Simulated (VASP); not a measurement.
## LiAu6: single point with PBE

The system is LiAu6.

```
CELL_PARAMETERS angstrom
0.00000 4.01986 4.01986
4.01986 0.00000 4.01986
4.01986 4.01986 0.00000
ATOMIC_POSITIONS crystal
Li 0.00000 0.00000 0.00000
Au 0.50000 0.50000 0.00000
Au 0.50000 0.00000 0.50000
Au 0.00000 0.00000 0.50000
Au 0.00000 0.50000 0.00000
Au 0.00000 0.50000 0.50000
Au 0.50000 0.00000 0.00000
```

The cell was built from a structure type or drawn by symmetry, and may not be a known phase.

```json
{
 "Program": "VASP 6.6.1",
 "Task": "single point",
 "Functional": "PBE",
 "Potentials or basis": "VASP PAW PBE potentials, release 64 (Li_sv, Au)",
 "Cutoff": "520 eV",
 "k mesh": "8 × 8 × 8",
 "Occupations": "gaussian, width 0.1 eV",
 "Spin": "no spin polarisation"
}
```

The band gap on the k mesh is zero (an odd number of electrons rules out a gap without spin polarisation).

Levels at points of the mesh, in eV from the Fermi level:
| k point | band 31 | band 32 | band 33 | band 34 | band 35 | band 36 | band 37 | band 38 |
| --- | --- | --- | --- | --- | --- | --- | --- | --- |
| (0.00, 0.00, 0.00) | -1.19 | -1.19 | -0.56 | 0.25 | 0.25 | 0.25 | 2.53 | 2.53 |
| (0.50, 0.00, 0.00) | -2.68 | -1.45 | -1.40 | 1.37 | 1.37 | 1.46 | 1.83 | 1.83 |
| (0.50, 0.50, 0.00) | -2.58 | -2.39 | -2.19 | -1.19 | 0.49 | 0.49 | 0.81 | 6.01 |

It took 98 s on 1 thread of Intel(R) Xeon(R) 6975P-C (Granite Rapids), with other jobs on the host, peak memory 0.31 GiB.

Caveat: spin-orbit coupling is left out, which moves the levels of the heavy elements.
